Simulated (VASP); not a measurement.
# ZrTi (P4/mmm) in VASP: notebook, part 2 of 3

VASP 6.6.1. The steps go on from the part before.

### Step 3. Single point, r2SCAN

This run uses another cell than the first one, of 20.87 Å³/atom, 1.027 times its volume.

POSCAR

```
ZrTi
1.0
    3.1393543423      0.0000000000      0.0000000000
    0.0000000000      3.1393543423      0.0000000000
    0.0000000000      0.0000000000      4.2347516194
Zr Ti
1 1
Direct
    0.5000000000      0.5000000000      0.5000000000
    0.0000000000      0.0000000000      0.0000000000
```

INCAR.step1

```
SYSTEM = ZrTi
PREC = Accurate ; ENCUT = 520
ISMEAR = -1 ; SIGMA = 0.1
LREAL = .False. ; LASPH = .True.
NELM = 100 ; NBANDS = 19
GGA = PE ; ALGO = Normal
EDIFF = 1E-4 ; LWAVE = .True.
LCHARG = .False.
```

INCAR.step2

```
SYSTEM = ZrTi
PREC = Accurate ; ENCUT = 520
EDIFF = 1E-6 ; ISMEAR = -1
SIGMA = 0.1 ; LREAL = .False.
LASPH = .True. ; NELM = 100
ALGO = Normal ; ISIF = 2
LWAVE = .False. ; LCHARG = .True.
METAGGA = R2SCAN ; LMIXTAU = .True.
LELF = .True. ; LVHAR = .True.
NBANDS = 19 ; ISTART = 1
```

KPOINTS

```
Automatic mesh
0
Gamma
  9 9 7
  0 0 0
```

Potentials or basis: VASP PAW PBE potentials, release 64 (Zr_sv, Ti_sv).

Run with:

```sh
> cat potpaw_PBE.64/Zr_sv/POTCAR potpaw_PBE.64/Ti_sv/POTCAR > POTCAR
> cp INCAR.step1 INCAR
> mpirun -np 1 vasp_std > vasp.out
> cp INCAR.step2 INCAR
> mpirun -np 1 vasp_std > vasp.out
```

OUTCAR:

```text
SYSTEM = ZrTi
   PREC = Accurate
   ENCUT = 520
   EDIFF = 1E-6
   ISMEAR = -1
   LREAL = .False.
   LASPH = .True.
   NELM = 100
   ISIF = 2
   METAGGA = R2SCAN
   ISTART = 1

 ion  position               nearest neighbor table
   1  0.500  0.500  0.500-   2 3.07   2 3.07   2 3.07   2 3.07   2 3.07   2 3.07   2 3.07   2 3.07

   2  0.000  0.000  0.000-   1 3.07   1 3.07   1 3.07   1 3.07   1 3.07   1 3.07   1 3.07   1 3.07

  LATTYP: Found a simple tetragonal cell.
 ALAT       =     3.1393543423
 C/A-ratio  =     1.3489243831

  Lattice vectors:

 A1 = (   3.1393543423,   0.0000000000,   0.0000000000)
 A2 = (   0.0000000000,   3.1393543423,   0.0000000000)
 A3 = (   0.0000000000,   0.0000000000,   4.2347516194)

Analysis of symmetry for initial positions (statically):
=====================================================================
 Subroutine PRICEL returns:
 Original cell was already a primitive cell.

 Routine SETGRP: Setting up the symmetry group for a
 simple tetragonal supercell.

 Subroutine GETGRP returns: Found 16 space group operations
 (whereof 16 operations were pure point group operations)
 out of a pool of 16 trial point group operations.

The static configuration has the point symmetry D_4h.

Analysis of symmetry for dynamics (positions and initial velocities):
=====================================================================
 Subroutine PRICEL returns:
 Original cell was already a primitive cell.

 Routine SETGRP: Setting up the symmetry group for a
 simple tetragonal supercell.

 Subroutine GETGRP returns: Found 16 space group operations
 (whereof 16 operations were pure point group operations)
 out of a pool of 16 trial point group operations.

The dynamic configuration has the point symmetry D_4h.

[... 104 lines left out ...]
   ISIF   =      2    stress and relaxation
   ISYM   =      2    0-nonsym 1-usesym 2-fastsym
   POTIM  = 0.5000    time-step for ionic-motion
   TEBEG  =    0.0;   TEEND  =   0.0 temperature during run
   PSTRESS=    0.0 pullay stress
   NELECT =      24.0000    total number of electrons
   NUPDOWN=      -1.0000    fix difference up-down
   EMIN   =  10.00;   EMAX   =-10.00  energy-range for DOS
   EFERMI =   0.00;   METHOD = LEGACY
   ISMEAR =    -1;   SIGMA  =   0.10  broadening in eV -4-tet -1-fermi 0-gaus
   EFERMI_NEDOS =   21; number of points for ismear=-14 and -15
   IALGO  =     38    algorithm
   IMIX   =      4    mixing-type and parameters
     AMIX     =   0.40;   BMIX     =  1.00
     AMIX_MAG =   1.60;   BMIX_MAG =  1.00
  volume/ion in A,a.u.               =      20.87       140.82
  Fermi-wavevector in a.u.,A,eV,Ry     =   1.361369  2.572613 25.216007  1.853324
  Thomas-Fermi vector in A             =   2.487951
   LORBIT       =      0    0 simple, 1 ext, 2 COOP (PROOUT), +10 PAW based schemes
   METAGGA = R2SCAN    functional components
   LHFCALC =     F    Hartree Fock is set to
   AEXX    =    0.0000 exact exchange contribution
   IVDW    =     0    specifies the selected vdW correction
   LEPSILON=     F    determine dielectric tensor
   LRPA    =     F    only Hartree local field effects (RPA)
 non-spin polarized calculation
  energy-cutoff  :      520.00
  volume of cell :       41.74
 maximum number of plane-waves:      1142
 NGX is ok and might be reduce to    24
   NGX = 11   NGY = 11   NGZ = 15

 number of electron      23.9999996 magnetization

 Free energy of the ion-electron system (eV)
  ---------------------------------------------------
  ext. energy  EPLUGINS =         0.00000000
  ---------------------------------------------------
  free energy    TOTEN  =       -35.53987436 eV

  energy without entropy =      -35.43258391  energy(sigma->0) =      -35.48622913

 E-fermi :   8.3216     XC(G=0): -12.0250

 val. band max:        8.3177748671   @ k =   0.3333   0.0000   0.2857
 cond. band min:       8.3236206205   @ k =   0.3333   0.2222   0.4286
 fundamental gap:      0.0058457534
 Fermi energy:         8.3216264977

 k-point     1 :       0.0000    0.0000    0.0000
  band No.  band energies     occupation
      1     -50.9514      2.00000
      2     -41.8084      2.00000
      3     -26.1808      2.00000
      4     -26.0457      2.00000
      5     -26.0457      2.00000
      6     -19.1502      2.00000
[... 505 lines left out ...]
      6     -19.4798      2.00000
[... 11 lines left out ...]
     18      12.1948      0.00000
     19      12.6311      0.00000

 [... further k-points ...]
[... 5 lines left out ...]
  --------------------------------------------------------------------------------------
  -------------------------------------------------------------------------------------
  Total       -0.5636901     -0.5636901     -0.5247345      0.0000000      0.0000000      0.0000000
  in kB      -21.6392572    -21.6392572    -20.1438079      0.0000000      0.0000000      0.0000000
  external PRESSURE =     -21.1407741 kB  Pullay stress =       0.0000000 kB

 VOLUME and BASIS-vectors are now :
 -----------------------------------------------------------------------------
  energy-cutoff  :      520.00
  volume of cell :       41.74
      direct lattice vectors                 reciprocal lattice vectors
     3.139354342  0.000000000  0.000000000     0.318536836  0.000000000  0.000000000
     0.000000000  3.139354342  0.000000000     0.000000000  0.318536836  0.000000000
     0.000000000  0.000000000  4.234751619     0.000000000  0.000000000  0.236141358

 POSITION                                       TOTAL-FORCE (eV/Angst)
 -----------------------------------------------------------------------------------
      1.56968      1.56968      2.11738         0.000000      0.000000      0.000000
      0.00000      0.00000      0.00000         0.000000      0.000000      0.000000
 -----------------------------------------------------------------------------------
    total drift:                                0.000000      0.000000     -0.000000

  FREE ENERGIE OF THE ION-ELECTRON SYSTEM (eV)
  ---------------------------------------------------
  free  energy   TOTEN  =       -35.5398743578 eV

  energy  without entropy=      -35.4325839111  energy(sigma->0) =      -35.48622913
```

OSZICAR.step1:

```text
N       E                     dE             d eps       ncg     rms          rms(c)
DAV:   1     0.253800668608E+03    0.25380E+03   -0.12470E+04  2280   0.138E+03
DAV:   2     0.243697978476E+01   -0.25136E+03   -0.24589E+03  2369   0.408E+02
DAV:   3    -0.173656570165E+02   -0.19803E+02   -0.19388E+02  4099   0.995E+01
DAV:   4    -0.180733294647E+02   -0.70767E+00   -0.70602E+00  2826   0.163E+01
DAV:   5    -0.180994992053E+02   -0.26170E-01   -0.26158E-01  3405   0.244E+00    0.145E+01
DAV:   6    -0.178420005402E+02    0.25750E+00   -0.24966E+01  2785   0.290E+01    0.990E+00
DAV:   7    -0.164338706409E+02    0.14081E+01   -0.17134E+01  2914   0.190E+01    0.478E+00
DAV:   8    -0.162309070357E+02    0.20296E+00   -0.14670E+00  2730   0.823E+00    0.131E+00
DAV:   9    -0.162374106526E+02   -0.65036E-02   -0.24304E-01  3230   0.282E+00    0.664E-01
DAV:  10    -0.162327018948E+02    0.47088E-02   -0.30611E-02  2774   0.901E-01    0.230E-01
DAV:  11    -0.162321601715E+02    0.54172E-03   -0.57240E-03  3071   0.506E-01    0.721E-02
DAV:  12    -0.162321524988E+02    0.76727E-05   -0.53189E-04  2141   0.130E-01
   1 F= -.16232152E+02 E0= -.16173334E+02  d E =-.117637E+00
```

Run time: 59 s. Hardware: 1 thread of Intel Xeon 6975P-C (Granite Rapids), shared host; peak memory 0.18 GiB.

Results:

```yaml
Free_energy: -35.5399 eV
Pressure: -2.1 GPa
Band_gap_on_the_k_mesh: zero (band 12 reaches 9.25 eV, above the bottom of band 13 at 7.95 eV)
```

Caveat: the PAW data sets were made with another functional, which shifts forces and pressure a little.

### Step 4. Single point, r2SCAN

This run uses another cell than the first one, of 21.41 Å³/atom, 1.053 times its volume.

POSCAR

```
ZrTi
1.0
    3.1663029080      0.0000000000      0.0000000000
    0.0000000000      3.1663029080      0.0000000000
    0.0000000000      0.0000000000      4.2711031968
Zr Ti
1 1
Direct
    0.5000000000      0.5000000000      0.5000000000
    0.0000000000      0.0000000000      0.0000000000
```

INCAR.step1

```
SYSTEM = ZrTi
PREC = Accurate
ENCUT = 520
ISMEAR = -1
SIGMA = 0.1
LREAL = .FALSE.
LASPH = .TRUE.
NELM = 60
NBANDS = 19
GGA = PE
ALGO = Normal
EDIFF = 1E-4
LWAVE = .TRUE.
LCHARG = .FALSE.
```

INCAR.step2

```
SYSTEM = ZrTi
PREC = Accurate
ENCUT = 520
EDIFF = 1E-6
ISMEAR = -1
SIGMA = 0.1
LREAL = .FALSE.
LASPH = .TRUE.
NELM = 60
ALGO = Normal
ISIF = 2
LWAVE = .FALSE.
LCHARG = .TRUE.
METAGGA = R2SCAN
LMIXTAU = .TRUE.
LELF = .TRUE.
LVHAR = .TRUE.
NBANDS = 19
ISTART = 1
```

KPOINTS

```
regular mesh
0
G
  9 9 7
  0 0 0
```

Potentials or basis: VASP PAW PBE potentials, release 64 (Zr_sv, Ti_sv).

Run with:

```sh
> cat potpaw_PBE.64/Zr_sv/POTCAR potpaw_PBE.64/Ti_sv/POTCAR > POTCAR
> cp INCAR.step1 INCAR
> mpirun -np 1 vasp_std > vasp.out
> cp INCAR.step2 INCAR
> mpirun -np 1 vasp_std > vasp.out
```

OUTCAR:

```text
SYSTEM = ZrTi
   PREC = Accurate
   ENCUT = 520
   EDIFF = 1E-6
   ISMEAR = -1
   LREAL = .FALSE.
   LASPH = .TRUE.
   NELM = 60
   ISIF = 2
   METAGGA = R2SCAN
   ISTART = 1

 ion  position               nearest neighbor table
   1  0.500  0.500  0.500-   2 3.09   2 3.09   2 3.09   2 3.09   2 3.09   2 3.09   2 3.09   2 3.09

   2  0.000  0.000  0.000-   1 3.09   1 3.09   1 3.09   1 3.09   1 3.09   1 3.09   1 3.09   1 3.09

  LATTYP: Found a simple tetragonal cell.
 ALAT       =     3.1663029080
 C/A-ratio  =     1.3489243831

  Lattice vectors:

 A1 = (   3.1663029080,   0.0000000000,   0.0000000000)
 A2 = (   0.0000000000,   3.1663029080,   0.0000000000)
 A3 = (   0.0000000000,   0.0000000000,   4.2711031968)

Analysis of symmetry for initial positions (statically):
=====================================================================
 Subroutine PRICEL returns:
 Original cell was already a primitive cell.

 Routine SETGRP: Setting up the symmetry group for a
 simple tetragonal supercell.

 Subroutine GETGRP returns: Found 16 space group operations
 (whereof 16 operations were pure point group operations)
[... 155 lines left out ...]

 Free energy of the ion-electron system (eV)
  ---------------------------------------------------
  ext. energy  EPLUGINS =         0.00000000
  ---------------------------------------------------
  free energy    TOTEN  =       -35.51823101 eV

  energy without entropy =      -35.40811799  energy(sigma->0) =      -35.46317450

 E-fermi :   8.0463     XC(G=0): -11.8976

 val. band max:        8.0382357573   @ k =   0.4444   0.2222   0.0000
 cond. band min:       8.0557934621   @ k =   0.3333   0.2222   0.4286
 fundamental gap:      0.0175577048
 Fermi energy:         8.0463325047

 k-point     1 :       0.0000    0.0000    0.0000
  band No.  band energies     occupation
      1     -51.2787      2.00000
      2     -42.1494      2.00000
      3     -26.4969      2.00000
      4     -26.3767      2.00000
      5     -26.3767      2.00000
      6     -19.4838      2.00000
[... 505 lines left out ...]
      6     -19.7843      2.00000
[... 11 lines left out ...]
     18      11.7962      0.00000
     19      12.2384      0.00000

 [... further k-points ...]
[... 5 lines left out ...]
  --------------------------------------------------------------------------------------
  -------------------------------------------------------------------------------------
  Total       -1.1823552     -1.1823552     -1.1190409      0.0000000      0.0000000      0.0000000
  in kB      -44.2398412    -44.2398412    -41.8708295      0.0000000      0.0000000      0.0000000
  external PRESSURE =     -43.4501706 kB  Pullay stress =       0.0000000 kB

 VOLUME and BASIS-vectors are now :
 -----------------------------------------------------------------------------
  energy-cutoff  :      520.00
  volume of cell :       42.82
      direct lattice vectors                 reciprocal lattice vectors
     3.166302908  0.000000000  0.000000000     0.315825753  0.000000000  0.000000000
     0.000000000  3.166302908  0.000000000     0.000000000  0.315825753  0.000000000
     0.000000000  0.000000000  4.271103197     0.000000000  0.000000000  0.234131547

 POSITION                                       TOTAL-FORCE (eV/Angst)
 -----------------------------------------------------------------------------------
      1.58315      1.58315      2.13555         0.000000      0.000000      0.000000
      0.00000      0.00000      0.00000         0.000000      0.000000      0.000000
 -----------------------------------------------------------------------------------
    total drift:                                0.000000      0.000000     -0.000000

  FREE ENERGIE OF THE ION-ELECTRON SYSTEM (eV)
  ---------------------------------------------------
  free  energy   TOTEN  =       -35.5182310106 eV

  energy  without entropy=      -35.4081179880  energy(sigma->0) =      -35.46317450
```

OUTCAR.step1:

```text
SYSTEM = ZrTi
   PREC = Accurate
   ENCUT = 520
   ISMEAR = -1
   LREAL = .FALSE.
   LASPH = .TRUE.
[... 751 lines left out ...]
      1.58315      1.58315      2.13555         0.000000      0.000000      0.000000
      0.00000      0.00000      0.00000         0.000000      0.000000      0.000000
 -----------------------------------------------------------------------------------
    total drift:                                0.000000      0.000000     -0.000000

  FREE ENERGIE OF THE ION-ELECTRON SYSTEM (eV)
  ---------------------------------------------------
  free  energy   TOTEN  =       -16.2093948581 eV

  energy  without entropy=      -16.0881639040  energy(sigma->0) =      -16.14877938
```

Wall time 66 s (1 thread of Intel Xeon 6975P-C (Granite Rapids), shared host); peak memory 0.18 GiB.

Results:

```yaml
Free_energy: -35.5182 eV
Pressure: -4.3 GPa
Band_gap_on_the_k_mesh: zero (band 12 reaches 8.96 eV, above the bottom of band 13 at 7.70 eV)
```

Caveat: the PAW data sets were made with another functional, which shifts forces and pressure a little.

(Continued in part 3 of 3.)
